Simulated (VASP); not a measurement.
# CdPbS2 (R-3m) in VASP: further runs, part 2 of 3

VASP 6.6.1.

## Step 3: Single point, r2SCAN

This run uses another cell than the first one, of 22.58 Å³/atom, 1.029 times its volume.

POSCAR reads:

```
CdPbS2
1.0
    2.0023686900      1.1560682020      6.5026967075
   -2.0023686900      1.1560682020      6.5026967075
    0.0000000000     -2.3121364039      6.5026967075
Cd Pb S
1 1 2
Direct
    0.0000000000      0.0000000000      0.0000000000
    0.5000000000      0.5000000000      0.5000000000
    0.7412780000      0.7412780000      0.7412780000
    0.2587220000      0.2587220000      0.2587220000
```

INCAR.step1 reads:

```
ALGO = Normal ; EDIFF = 1E-4
ENCUT = 520 ; GGA = PE
ISMEAR = 1 ; LASPH = True
LCHARG = False ; LREAL = False
LWAVE = True ; NBANDS = 27
NELM = 100 ; PREC = Accurate
SIGMA = 0.01
```

INCAR.step2 reads:

```
ALGO = Normal ; EDIFF = 1E-7
ENCUT = 520 ; ISIF = 2
ISMEAR = 1 ; ISTART = 1
LASPH = True ; LCHARG = False
LMIXTAU = True ; LREAL = False
LWAVE = False ; METAGGA = R2SCAN
NBANDS = 27 ; NELM = 100
PREC = Accurate ; SIGMA = 0.01
```

KPOINTS reads:

```
k-points
0
Gamma
  6 6 6
```

Potentials or basis: VASP PAW PBE potentials, release 64 (Cd, Pb_d, S).

Launch:

```
$ cat potpaw_PBE.64/Cd/POTCAR potpaw_PBE.64/Pb_d/POTCAR potpaw_PBE.64/S/POTCAR > POTCAR
$ cp INCAR.step1 INCAR
$ mpirun -np 1 vasp_std > vasp.out
$ cp INCAR.step2 INCAR
$ mpirun -np 1 vasp_std > vasp.out
```

OUTCAR:

```text
EDIFF = 1E-7
   ENCUT = 520
   ISIF = 2
   ISMEAR = 1
   ISTART = 1
   LASPH = True
   LREAL = False
   METAGGA = R2SCAN
   NELM = 100
   PREC = Accurate

 ion  position               nearest neighbor table
   1  0.000  0.000  0.000-   3 2.73   3 2.73   4 2.73   4 2.73   3 2.73   4 2.73
   2  0.500  0.500  0.500-   4 2.93   4 2.93   3 2.93   3 2.93   4 2.93   3 2.93
   3  0.741  0.741  0.741-   1 2.73   1 2.73   1 2.73   2 2.93   2 2.93   2 2.93
   4  0.259  0.259  0.259-   1 2.73   1 2.73   1 2.73   2 2.93   2 2.93   2 2.93

  LATTYP: Found a trigonal (rhomboedric) cell.
 ALAT       =     6.9015243626
 COS(alpha) =     0.8316441974

  Lattice vectors:

 A1 = (   2.0023686900,   1.1560682020,   6.5026967075)
 A2 = (  -2.0023686900,   1.1560682020,   6.5026967075)
 A3 = (   0.0000000000,  -2.3121364039,   6.5026967075)

Analysis of symmetry for initial positions (statically):
=====================================================================
 Subroutine PRICEL returns:
 Original cell was already a primitive cell.

 Routine SETGRP: Setting up the symmetry group for a
 trigonal (rhombohedral) supercell.

 Subroutine GETGRP returns: Found 12 space group operations
 (whereof 12 operations were pure point group operations)
 out of a pool of 12 trial point group operations.

The static configuration has the point symmetry D_3d.

Analysis of symmetry for dynamics (positions and initial velocities):
=====================================================================
 Subroutine PRICEL returns:
 Original cell was already a primitive cell.

 Routine SETGRP: Setting up the symmetry group for a
 trigonal (rhombohedral) supercell.

 Subroutine GETGRP returns: Found 12 space group operations
 (whereof 12 operations were pure point group operations)
 out of a pool of 12 trial point group operations.

The dynamic configuration has the point symmetry D_3d.

 Subroutine INISYM returns: Found 12 space group operations
 (whereof 12 operations are pure point group operations),
 and found     1 'primitive' translations

----------------------------------------------------------------------------------------

                                     Primitive cell

  volume of cell :      90.3176

  direct lattice vectors                    reciprocal lattice vectors
     2.002368690  1.156068202  6.502696708     0.249704264  0.144166812  0.051260784
    -2.002368690  1.156068202  6.502696708    -0.249704264  0.144166812  0.051260784
     0.000000000 -2.312136404  6.502696708     0.000000000 -0.288333623  0.051260784

  length of vectors
     6.901524363  6.901524363  6.901524413     0.292854840  0.292854840  0.292854821

  position of ions in fractional coordinates (direct lattice)
     0.000000000  0.000000000  0.000000000
     0.500000000  0.500000000  0.500000000
     0.741278000  0.741278000  0.741278000
     0.258722000  0.258722000  0.258722000

  ion indices of the primitive-cell ions
   primitive index   ion index
                 1           1
                 2           2
                 3           3
                 4           4

----------------------------------------------------------------------------------------

 KPOINTS: k-points

Automatic generation of k-mesh.
 Grid dimensions read from file:
 generate k-points for:    6    6    6

 Generating k-lattice:

  Cartesian coordinates                     Fractional coordinates (reciprocal lattice)
     0.041617377  0.024027802  0.008543464     0.166666667  0.000000000 -0.000000000
    -0.041617377  0.024027802  0.008543464     0.000000000  0.166666667 -0.000000000
     0.000000000 -0.048055604  0.008543464    -0.000000000 -0.000000000  0.166666667

  Length of vectors
     0.048809140  0.048809140  0.048809137

  Shift w.r.t. Gamma in fractional coordinates (k-lattice)
     0.000000000  0.000000000  0.000000000

 Subroutine IBZKPT returns following result:
 ===========================================

 Found     32 irreducible k-points:

 Following reciprocal coordinates:
            Coordinates               Weight
  0.000000  0.000000  0.000000      1.000000
  0.166667  0.000000  0.000000      6.000000
  0.333333  0.000000 -0.000000      6.000000
  0.500000  0.000000  0.000000      3.000000
  0.166667  0.166667  0.000000      6.000000
  0.333333  0.166667  0.000000     12.000000
[... 16 lines left out ...]
  0.500000  0.500000  0.166667      6.000000
 -0.333333  0.500000  0.166667     12.000000
 [... further k-points ...]
   k-points           NKPTS =     32   k-points in BZ     NKDIM =     32   number of bands    NBANDS=     27
   number of dos      NEDOS =    301   number of ions     NIONS =      4
   total plane-waves  NPLWV = 157464
   dimension x,y,z NGX =    54 NGY =   54 NGZ =   54
   dimension x,y,z NGXF=   108 NGYF=  108 NGZF=  108
   ions per type =               1   1   2
   NGX,Y,Z   is equivalent  to a cutoff of  13.01, 13.01, 13.01 a.u.
   NGXF,Y,Z  is equivalent  to a cutoff of  26.02, 26.02, 26.02 a.u.
 SYSTEM =  unknown system
   PREC   = accura    normal or accurate (medium, high low for compatibility)
   ISTART =      1    job   : 0-new  1-cont  2-samecut
   ICHARG =      0    charge: 1-file 2-atom 10-const
   ISPIN  =      1    spin polarized calculation?
   LNONCOLLINEAR =      F non collinear calculations
   LSORBIT =      F    spin-orbit coupling
   LASPH  =      T    aspherical Exc in radial PAW
   ENCUT  =  520.0 eV  38.22 Ry    6.18 a.u.  12.83 12.83 12.83*2*pi/ulx,y,z
   NELM   =    100;   NELMIN=  2; NELMDL=  0     # of ELM steps
   EDIFF  = 0.1E-06   stopping-criterion for ELM
   LREAL  =      F    real-space projection
   EDIFFG = 0.1E-05   stopping-criterion for IOM
   NSW    =      0    number of steps for IOM
   IBRION =     -1    ionic relax: 0-MD 1-quasi-New 2-CG
   NFREE  =      0    steps in history (QN), initial steepest desc. (CG)
   ISIF   =      2    stress and relaxation
   ISYM   =      2    0-nonsym 1-usesym 2-fastsym
   POTIM  = 0.5000    time-step for ionic-motion
   TEBEG  =    0.0;   TEEND  =   0.0 temperature during run
   PSTRESS=    0.0 pullay stress
   NELECT =      38.0000    total number of electrons
   NUPDOWN=      -1.0000    fix difference up-down
   EMIN   =  10.00;   EMAX   =-10.00  energy-range for DOS
   EFERMI =   0.00;   METHOD = LEGACY
   ISMEAR =     1;   SIGMA  =   0.01  broadening in eV -4-tet -1-fermi 0-gaus
   EFERMI_NEDOS =   21; number of points for ismear=-14 and -15
   IALGO  =     38    algorithm
   IMIX   =      4    mixing-type and parameters
     AMIX     =   0.40;   BMIX     =  1.00
     AMIX_MAG =   1.60;   BMIX_MAG =  1.00
  volume/ion in A,a.u.               =      22.58       152.37
  Fermi-wavevector in a.u.,A,eV,Ry     =   1.226720  2.318164 20.474602  1.504841
  Thomas-Fermi vector in A             =   2.361710
   LORBIT       =      0    0 simple, 1 ext, 2 COOP (PROOUT), +10 PAW based schemes
   METAGGA = R2SCAN    functional components
   LHFCALC =     F    Hartree Fock is set to
   AEXX    =    0.0000 exact exchange contribution
   IVDW    =     0    specifies the selected vdW correction
   LEPSILON=     F    determine dielectric tensor
   LRPA    =     F    only Hartree local field effects (RPA)
 non-spin polarized calculation
 Methfessel and Paxton  Order N= 1 SIGMA  =   0.01
  energy-cutoff  :      520.00
  volume of cell :       90.32
 maximum number of plane-waves:      2461
 NGX is ok and might be reduce to    54
   NGX = 25   NGY = 25   NGZ = 25

 number of electron      37.9999999 magnetization

 Free energy of the ion-electron system (eV)
  ---------------------------------------------------
  ext. energy  EPLUGINS =         0.00000000
  ---------------------------------------------------
  free energy    TOTEN  =       -95.04822197 eV

  energy without entropy =      -95.04822197  energy(sigma->0) =      -95.04822197

 E-fermi :   4.9843     XC(G=0): -10.7308

 val. band max:        4.9162425440   @ k =   0.5000   0.5000   0.5000
 cond. band min:       6.0623583480   @ k =   0.5000   0.0000   0.0000
 fundamental gap:      1.1461158040
 Fermi energy:         4.9843419552

 k-point     1 :       0.0000    0.0000    0.0000
  band No.  band energies     occupation
      1     -12.4612      2.00000
      2     -12.4612      2.00000
      3     -12.4384      2.00000
      4     -12.4027      2.00000
      5     -12.4027      2.00000
      6      -9.3242      2.00000
[... 19 lines left out ...]
     26      12.9685      0.00000
     27      13.0587      0.00000
[... 667 lines left out ...]
      5     -12.3809      2.00000
      6      -8.0490      2.00000
[... 19 lines left out ...]
     26      12.6777      0.00000
     27      13.7833      0.00000

 [... further k-points ...]
[... 5 lines left out ...]
  --------------------------------------------------------------------------------------
  -------------------------------------------------------------------------------------
  Total        1.3585274      1.3585277      1.5668714      0.0000000      0.0000000      0.0000000
  in kB       24.0994286     24.0994328     27.7953201      0.0000000      0.0000000      0.0000000
  external PRESSURE =      25.3313938 kB  Pullay stress =       0.0000000 kB

 VOLUME and BASIS-vectors are now :
 -----------------------------------------------------------------------------
  energy-cutoff  :      520.00
  volume of cell :       90.32
      direct lattice vectors                 reciprocal lattice vectors
     2.002368690  1.156068202  6.502696708     0.249704264  0.144166812  0.051260784
    -2.002368690  1.156068202  6.502696708    -0.249704264  0.144166812  0.051260784
     0.000000000 -2.312136404  6.502696708     0.000000000 -0.288333623  0.051260784

 POSITION                                       TOTAL-FORCE (eV/Angst)
 -----------------------------------------------------------------------------------
      0.00000      0.00000      0.00000        -0.000000     -0.000000     -0.000000
      0.00000      0.00000      9.75405         0.000000      0.000000      0.000000
      0.00000      0.00000     14.46092        -0.000000      0.000000      0.005140
      0.00000      0.00000      5.04717        -0.000000     -0.000000     -0.005140
 -----------------------------------------------------------------------------------
    total drift:                                0.000000     -0.000000      0.000000

  FREE ENERGIE OF THE ION-ELECTRON SYSTEM (eV)
  ---------------------------------------------------
  free  energy   TOTEN  =       -95.0482219735 eV

  energy  without entropy=      -95.0482219735  energy(sigma->0) =      -95.04822197
```

It took 7.6 min on 1 thread of Intel Xeon 6975P-C (Granite Rapids), shared host; peak memory 0.46 GiB.

Results:

* Free energy: -95.0482 eV
* Pressure: 2.5 GPa
* Largest force: 0.005 eV/Å
* Band gap on the k mesh: 1.15 eV, indirect (least direct gap 1.50 eV)

Forces on the atoms (eV/Å):
```
Cd   0.000  0.000  0.000
Pb   0.000  0.000  0.000
S    0.000  0.000  0.005
S    0.000  0.000 -0.005
```

Caveat: the PAW data sets were made with another functional, which shifts forces and pressure a little; spin-orbit coupling is left out, which moves the levels of the heavy elements.

## Step 4: Single point, r2SCAN

This run uses another cell than the first one, of 23.22 Å³/atom, 1.058 times its volume.

POSCAR reads:

```
CdPbS2
1.0
    2.0209964452      1.1668229424      6.5631903833
   -2.0209964452      1.1668229424      6.5631903833
    0.0000000000     -2.3336458847      6.5631903833
Cd Pb S
1 1 2
Direct
    0.0000000000      0.0000000000      0.0000000000
    0.5000000000      0.5000000000      0.5000000000
    0.7412780000      0.7412780000      0.7412780000
    0.2587220000      0.2587220000      0.2587220000
```

INCAR.step1 reads:

```
  PREC = Accurate
  ENCUT = 520
  ISMEAR = 1
  SIGMA = 0.01
  LREAL = F
  LASPH = T
  NELM = 100
  NBANDS = 27
  GGA = PE
  ALGO = Normal
  EDIFF = 1E-4
  LWAVE = T
  LCHARG = F
```

INCAR.step2 reads:

```
  PREC = Accurate
  ENCUT = 520
  EDIFF = 1E-6
  ISMEAR = 1
  SIGMA = 0.01
  LREAL = F
  LASPH = T
  NELM = 100
  ALGO = Normal
  ISIF = 2
  LWAVE = F
  LCHARG = T
  METAGGA = R2SCAN
  LMIXTAU = T
  LELF = T
  LVHAR = T
  NBANDS = 27
  ISTART = 1
```

KPOINTS reads:

```
Automatic mesh
0
Gamma
  6 6 6
```

Launch:

```
$ cat potpaw_PBE.64/Cd/POTCAR potpaw_PBE.64/Pb_d/POTCAR potpaw_PBE.64/S/POTCAR > POTCAR
$ cp INCAR.step1 INCAR
$ mpirun -np 1 vasp_std > vasp.out
$ cp INCAR.step2 INCAR
$ mpirun -np 1 vasp_std > vasp.out
```

It took 6.4 min on 1 thread of Intel Xeon 6975P-C (Granite Rapids), shared host; peak memory 0.46 GiB.

Results (log left out):

```
Free energy            : -95.0722 eV
Pressure               : 0.4 GPa
Largest force          : 0.007 eV/Å
Band gap on the k mesh : 1.21 eV, indirect (least direct gap 1.49 eV)
```

Forces on the atoms (eV/Å):
```
Cd   0.000  0.000  0.000
Pb   0.000  0.000  0.000
S    0.000  0.000  0.007
S    0.000  0.000 -0.007
```

Stress tensor (GPa, compression positive):
```
0.30 0.00 0.00
0.00 0.30 0.00
0.00 0.00 0.69
```

Levels at points of the mesh, in eV from the valence-band top:
| k point | band 15 | band 16 | band 17 | band 18 | band 19 | band 20 | band 21 | band 22 | band 23 | band 24 |
| --- | --- | --- | --- | --- | --- | --- | --- | --- | --- | --- |
| (0.00, 0.00, 0.00) | -1.86 | -1.76 | -1.76 | -1.20 | -1.20 | 2.07 | 3.55 | 3.55 | 3.93 | 8.03 |
| (0.50, 0.00, 0.00) | -3.41 | -3.17 | -2.48 | -2.16 | -1.35 | 1.21 | 3.62 | 4.53 | 5.05 | 6.59 |
| (0.50, 0.50, 0.00) | -3.56 | -3.14 | -3.11 | -1.20 | -1.16 | 1.69 | 3.40 | 3.59 | 4.04 | 5.17 |
| (0.50, 0.50, 0.50) | -1.57 | -1.57 | -1.45 | -1.45 | 0.00 | 1.49 | 4.24 | 4.24 | 4.55 | 5.83 |

Caveat: the PAW data sets were made with another functional, which shifts forces and pressure a little; spin-orbit coupling is left out, which moves the levels of the heavy elements.

[end of part 2 of 3]
